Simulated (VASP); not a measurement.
# AlIr (Pm-3m) in VASP: single point with PBEsol

Aim: the single point of AlIr with PBEsol.

Everything below comes from runs of VASP 6.6.1. Logs are shortened: lines on timing, memory, paths and dates and some standing lists are left out, and cuts for length are marked.

## (1) The cell of the first run

It takes space group Pm-3m (No. 221, cubic). The conventional cell has a = 2.995 Å, b = 2.995 Å, c = 2.995 Å, α = 90.00°, β = 90.00°, γ = 90.00°. Al (site symmetry m-3m) has 8 Ir at 2.59 Å and 6 Al at 2.99 Å within 3.4 Å. Within 3.4 Å of Ir (site symmetry m-3m) lie 8 Al at 2.59 Å and 6 Ir at 2.99 Å.

## (2) Single point, PBEsol

INCAR

```
  ALGO = Normal
  EDIFF = 1E-6
  ENCUT = 500
  GGA = PS
  GGA_COMPAT = False
  ISIF = 2
  ISMEAR = 0
  LASPH = True
  LCHARG = False
  LREAL = False
  LWAVE = False
  NBANDS = 13
  NELM = 120
  PREC = Accurate
  SIGMA = 0.15
```

KPOINTS

```
k-points
0
Gamma
  18 18 18
```

POSCAR

```
AlIr
1.0
    2.9945548500      0.0000000000      0.0000000000
    0.0000000000      2.9945548500      0.0000000000
    0.0000000000      0.0000000000      2.9945548500
Al Ir
1 1
Direct
    0.0000000000      0.0000000000      0.0000000000
    0.5000000000      0.5000000000      0.5000000000
```

Potentials or basis: VASP PAW PBE potentials, release 64 (Al, Ir).

Launch:

```
cat potpaw_PBE.64/Al/POTCAR potpaw_PBE.64/Ir/POTCAR > POTCAR
mpirun -np 1 vasp_std > vasp.out
```

OUTCAR:

```text
EDIFF = 1E-6
   ENCUT = 500
   GGA = PS
   ISIF = 2
   ISMEAR = 0
   LASPH = True
   LREAL = False
   NELM = 120
   PREC = Accurate

 ion  position               nearest neighbor table
   1  0.000  0.000  0.000-   2 2.59   2 2.59   2 2.59   2 2.59   2 2.59   2 2.59   2 2.59   2 2.59

   2  0.500  0.500  0.500-   1 2.59   1 2.59   1 2.59   1 2.59   1 2.59   1 2.59   1 2.59   1 2.59

  LATTYP: Found a simple cubic cell.
 ALAT       =     2.9945548500

  Lattice vectors:

 A1 = (   2.9945548500,   0.0000000000,   0.0000000000)
 A2 = (   0.0000000000,   2.9945548500,   0.0000000000)
 A3 = (   0.0000000000,   0.0000000000,   2.9945548500)

Analysis of symmetry for initial positions (statically):
=====================================================================
 Subroutine PRICEL returns:
 Original cell was already a primitive cell.

 Routine SETGRP: Setting up the symmetry group for a
 simple cubic supercell.

 Subroutine GETGRP returns: Found 48 space group operations
 (whereof 48 operations were pure point group operations)
 out of a pool of 48 trial point group operations.

The static configuration has the point symmetry O_h .

Analysis of symmetry for dynamics (positions and initial velocities):
=====================================================================
 Subroutine PRICEL returns:
 Original cell was already a primitive cell.

 Routine SETGRP: Setting up the symmetry group for a
 simple cubic supercell.

 Subroutine GETGRP returns: Found 48 space group operations
 (whereof 48 operations were pure point group operations)
 out of a pool of 48 trial point group operations.

The dynamic configuration has the point symmetry O_h .

 Subroutine INISYM returns: Found 48 space group operations
 (whereof 48 operations are pure point group operations),
 and found     1 'primitive' translations

----------------------------------------------------------------------------------------

                                     Primitive cell

  volume of cell :      26.8532

  direct lattice vectors                    reciprocal lattice vectors
     2.994554850  0.000000000  0.000000000     0.333939450  0.000000000  0.000000000
     0.000000000  2.994554850  0.000000000     0.000000000  0.333939450  0.000000000
     0.000000000  0.000000000  2.994554850     0.000000000  0.000000000  0.333939450

  length of vectors
     2.994554850  2.994554850  2.994554850     0.333939450  0.333939450  0.333939450

  position of ions in fractional coordinates (direct lattice)
     0.000000000  0.000000000  0.000000000
     0.500000000  0.500000000  0.500000000

  ion indices of the primitive-cell ions
   primitive index   ion index
                 1           1
                 2           2

----------------------------------------------------------------------------------------

 KPOINTS: k-points

Automatic generation of k-mesh.
 Grid dimensions read from file:
 generate k-points for:   18   18   18

 Generating k-lattice:

  Cartesian coordinates                     Fractional coordinates (reciprocal lattice)
     0.018552192  0.000000000  0.000000000     0.055555556  0.000000000  0.000000000
     0.000000000  0.018552192  0.000000000     0.000000000  0.055555556  0.000000000
     0.000000000  0.000000000  0.018552192     0.000000000  0.000000000  0.055555556

  Length of vectors
     0.018552192  0.018552192  0.018552192

  Shift w.r.t. Gamma in fractional coordinates (k-lattice)
     0.000000000  0.000000000  0.000000000

 Subroutine IBZKPT returns following result:
 ===========================================

 Found    220 irreducible k-points:

 Following reciprocal coordinates:
            Coordinates               Weight
  0.000000  0.000000  0.000000      1.000000
  0.055556  0.000000  0.000000      6.000000
  0.111111  0.000000  0.000000      6.000000
  0.166667  0.000000  0.000000      6.000000
  0.222222  0.000000  0.000000      6.000000
  0.277778  0.000000  0.000000      6.000000
[... 16 lines left out ...]
  0.277778  0.111111  0.000000     24.000000
  0.333333  0.111111  0.000000     24.000000
 [... further k-points ...]
   k-points           NKPTS =    220   k-points in BZ     NKDIM =    220   number of bands    NBANDS=     13
   number of dos      NEDOS =    301   number of ions     NIONS =      2
   total plane-waves  NPLWV =  13824
   dimension x,y,z NGX =    24 NGY =   24 NGZ =   24
   dimension x,y,z NGXF=    48 NGYF=   48 NGZF=   48
   ions per type =               1   1
   NGX,Y,Z   is equivalent  to a cutoff of  13.32, 13.32, 13.32 a.u.
   NGXF,Y,Z  is equivalent  to a cutoff of  26.65, 26.65, 26.65 a.u.
 SYSTEM =  unknown system
   PREC   = accura    normal or accurate (medium, high low for compatibility)
   ISTART =      0    job   : 0-new  1-cont  2-samecut
   ICHARG =      2    charge: 1-file 2-atom 10-const
   ISPIN  =      1    spin polarized calculation?
   LNONCOLLINEAR =      F non collinear calculations
   LSORBIT =      F    spin-orbit coupling
   LASPH  =      T    aspherical Exc in radial PAW
   ENCUT  =  500.0 eV  36.75 Ry    6.06 a.u.   5.46  5.46  5.46*2*pi/ulx,y,z
   NELM   =    120;   NELMIN=  2; NELMDL= -5     # of ELM steps
   EDIFF  = 0.1E-05   stopping-criterion for ELM
   LREAL  =      F    real-space projection
[... 7 lines left out ...]
   TEBEG  =    0.0;   TEEND  =   0.0 temperature during run
   PSTRESS=    0.0 pullay stress
   NELECT =      12.0000    total number of electrons
   NUPDOWN=      -1.0000    fix difference up-down
   EMIN   =  10.00;   EMAX   =-10.00  energy-range for DOS
   EFERMI =   0.00;   METHOD = LEGACY
   ISMEAR =     0;   SIGMA  =   0.15  broadening in eV -4-tet -1-fermi 0-gaus
   EFERMI_NEDOS =   21; number of points for ismear=-14 and -15
   IALGO  =     38    algorithm
   IMIX   =      4    mixing-type and parameters
     AMIX     =   0.40;   BMIX     =  1.00
     AMIX_MAG =   1.60;   BMIX_MAG =  1.00
  volume/ion in A,a.u.               =      13.43        90.61
  Fermi-wavevector in a.u.,A,eV,Ry     =   1.251612  2.365203 21.313962  1.566532
  Thomas-Fermi vector in A             =   2.385551
   LORBIT       =      0    0 simple, 1 ext, 2 COOP (PROOUT), +10 PAW based schemes
   GGA     = PS    functional components
   LHFCALC =     F    Hartree Fock is set to
   AEXX    =    0.0000 exact exchange contribution
   IVDW    =     0    specifies the selected vdW correction
   LEPSILON=     F    determine dielectric tensor
   LRPA    =     F    only Hartree local field effects (RPA)
 non-spin polarized calculation
 Gauss-broadening in eV      SIGMA  =   0.15
  energy-cutoff  :      500.00
  volume of cell :       26.85
 maximum number of plane-waves:       711
 NGX is ok and might be reduce to    24
   NGX = 11   NGY = 11   NGZ = 11

 number of electron      12.0000000 magnetization

 Free energy of the ion-electron system (eV)
  ---------------------------------------------------
  ext. energy  EPLUGINS =         0.00000000
  ---------------------------------------------------
  free energy    TOTEN  =       -15.80029697 eV

  energy without entropy =      -15.79533212  energy(sigma->0) =      -15.79781454

 E-fermi :  10.7678     XC(G=0): -12.7291

 val. band max:       10.7536784226   @ k =   0.5000   0.3889   0.0556
 cond. band min:      10.7909174659   @ k =   0.4444   0.4444   0.1111
 fundamental gap:      0.0372390433
 Fermi energy:        10.7677616800

 k-point     1 :       0.0000    0.0000    0.0000
  band No.  band energies     occupation
      1      -1.5503      2.00000
      2       4.8889      2.00000
      3       4.8889      2.00000
      4       8.9587      2.00000
      5       8.9587      2.00000
      6       8.9587      2.00000
      7      15.0118      0.00000
      8      15.0118      0.00000
      9      15.0118      0.00000
     10      20.6263      0.00000
     11      20.6263      0.00000
     12      22.2668      0.00000
     13      29.1478      0.00000

 k-point     2 :       0.0556    0.0000    0.0000
  band No.  band energies     occupation
      1      -1.4878      2.00000
      2       4.9096      2.00000
      3       4.9147      2.00000
      4       8.8749      2.00000
      5       8.8749      2.00000
      6       8.9669      2.00000
      7      14.6844      0.00000
      8      15.1413      0.00000
      9      15.1413      0.00000
     10      20.4629      0.00000
     11      20.8337      0.00000
     12      22.5159      0.00000
     13      28.9563      0.00000

 k-point     3 :       0.1111    0.0000    0.0000
  band No.  band energies     occupation
      1      -1.3022      2.00000
      2       4.9701      2.00000
      3       4.9825      2.00000
      4       8.6490      2.00000
      5       8.6490      2.00000
      6       8.9906      2.00000
      7      13.9103      0.00000
      8      15.5040      0.00000
      9      15.5040      0.00000
     10      20.0219      0.00000
     11      21.1663      0.00000
     12      23.3471      0.00000
     13      28.3566      0.00000
[... 305 lines left out ...]
 k-point    23 :       0.2778    0.1111    0.0000
  band No.  band energies     occupation
      1       0.1493      2.00000
      2       5.0641      2.00000
      3       5.4405      2.00000
      4       7.3815      2.00000
      5       7.7199      2.00000
      6       8.8513      2.00000
      7      11.8468      0.00000
      8      15.9776      0.00000
      9      17.8887      0.00000
     10      18.5812      0.00000
     11      22.8698      0.00000
     12      24.3666      0.00000
     13      25.1946      0.00000

 k-point    24 :       0.3333    0.1111    0.0000
  band No.  band energies     occupation
      1       0.7261      2.00000
      2       4.7577      2.00000
      3       5.5757      2.00000
      4       7.2224      2.00000
      5       7.4499      2.00000
      6       8.9017      2.00000
      7      11.3617      0.00000
      8      16.5187      0.00000
      9      18.1525      0.00000
     10      18.6485      0.00000
     11      23.0735      0.00000
     12      23.3999      0.00000
     13      24.1995      0.00000

 [... further k-points ...]
[... 5 lines left out ...]
  --------------------------------------------------------------------------------------
  -------------------------------------------------------------------------------------
  Total       -0.1529848     -0.1529848     -0.1529848      0.0000000      0.0000000      0.0000000
  in kB       -9.1277143     -9.1277143     -9.1277143      0.0000000      0.0000000      0.0000000
  external PRESSURE =      -9.1277143 kB  Pullay stress =       0.0000000 kB

 VOLUME and BASIS-vectors are now :
 -----------------------------------------------------------------------------
  energy-cutoff  :      500.00
  volume of cell :       26.85
      direct lattice vectors                 reciprocal lattice vectors
     2.994554850  0.000000000  0.000000000     0.333939450  0.000000000  0.000000000
     0.000000000  2.994554850  0.000000000     0.000000000  0.333939450  0.000000000
     0.000000000  0.000000000  2.994554850     0.000000000  0.000000000  0.333939450

 POSITION                                       TOTAL-FORCE (eV/Angst)
 -----------------------------------------------------------------------------------
      0.00000      0.00000      0.00000         0.000000      0.000000      0.000000
      1.49728      1.49728      1.49728         0.000000      0.000000      0.000000
 -----------------------------------------------------------------------------------
    total drift:                                0.000000     -0.000000     -0.000000

  FREE ENERGIE OF THE ION-ELECTRON SYSTEM (eV)
  ---------------------------------------------------
  free  energy   TOTEN  =       -15.8002969724 eV

  energy  without entropy=      -15.7953321155  energy(sigma->0) =      -15.79781454
```

Run time: 33 s. Hardware: 1 thread of Intel Xeon 6975P-C (Granite Rapids), shared host; peak memory 0.2 GiB.

Results:

```yaml
Free_energy: -15.8003 eV
Pressure: -0.9 GPa
Band_gap_on_the_k_mesh: zero (bands 6 and 7 overlap by 1.72 eV)
```

Levels at points of the mesh, in eV from the Fermi level:
```
           k point  band 3  band 4  band 5  band 6  band 7  band 8  band 9  band 10
(0.00, 0.00, 0.00)   -5.88   -1.81   -1.81   -1.81    4.24    4.24    4.24     9.86
(0.50, 0.00, 0.00)   -5.09   -3.74   -3.74   -1.53    0.22    5.93    9.12     9.12
(0.50, 0.50, 0.00)   -3.29   -3.29   -3.28   -3.28   -0.28    2.19    5.12     9.06
(0.50, 0.50, 0.50)   -6.79   -0.17   -0.17    1.05    1.96    1.96    1.96     6.45
```

Caveat: the PAW data sets were made with another functional, which shifts forces and pressure a little; spin-orbit coupling is left out, which moves the levels of the heavy elements.

The gap in the log of VASP goes by the Fermi energy; the results here count the filled bands.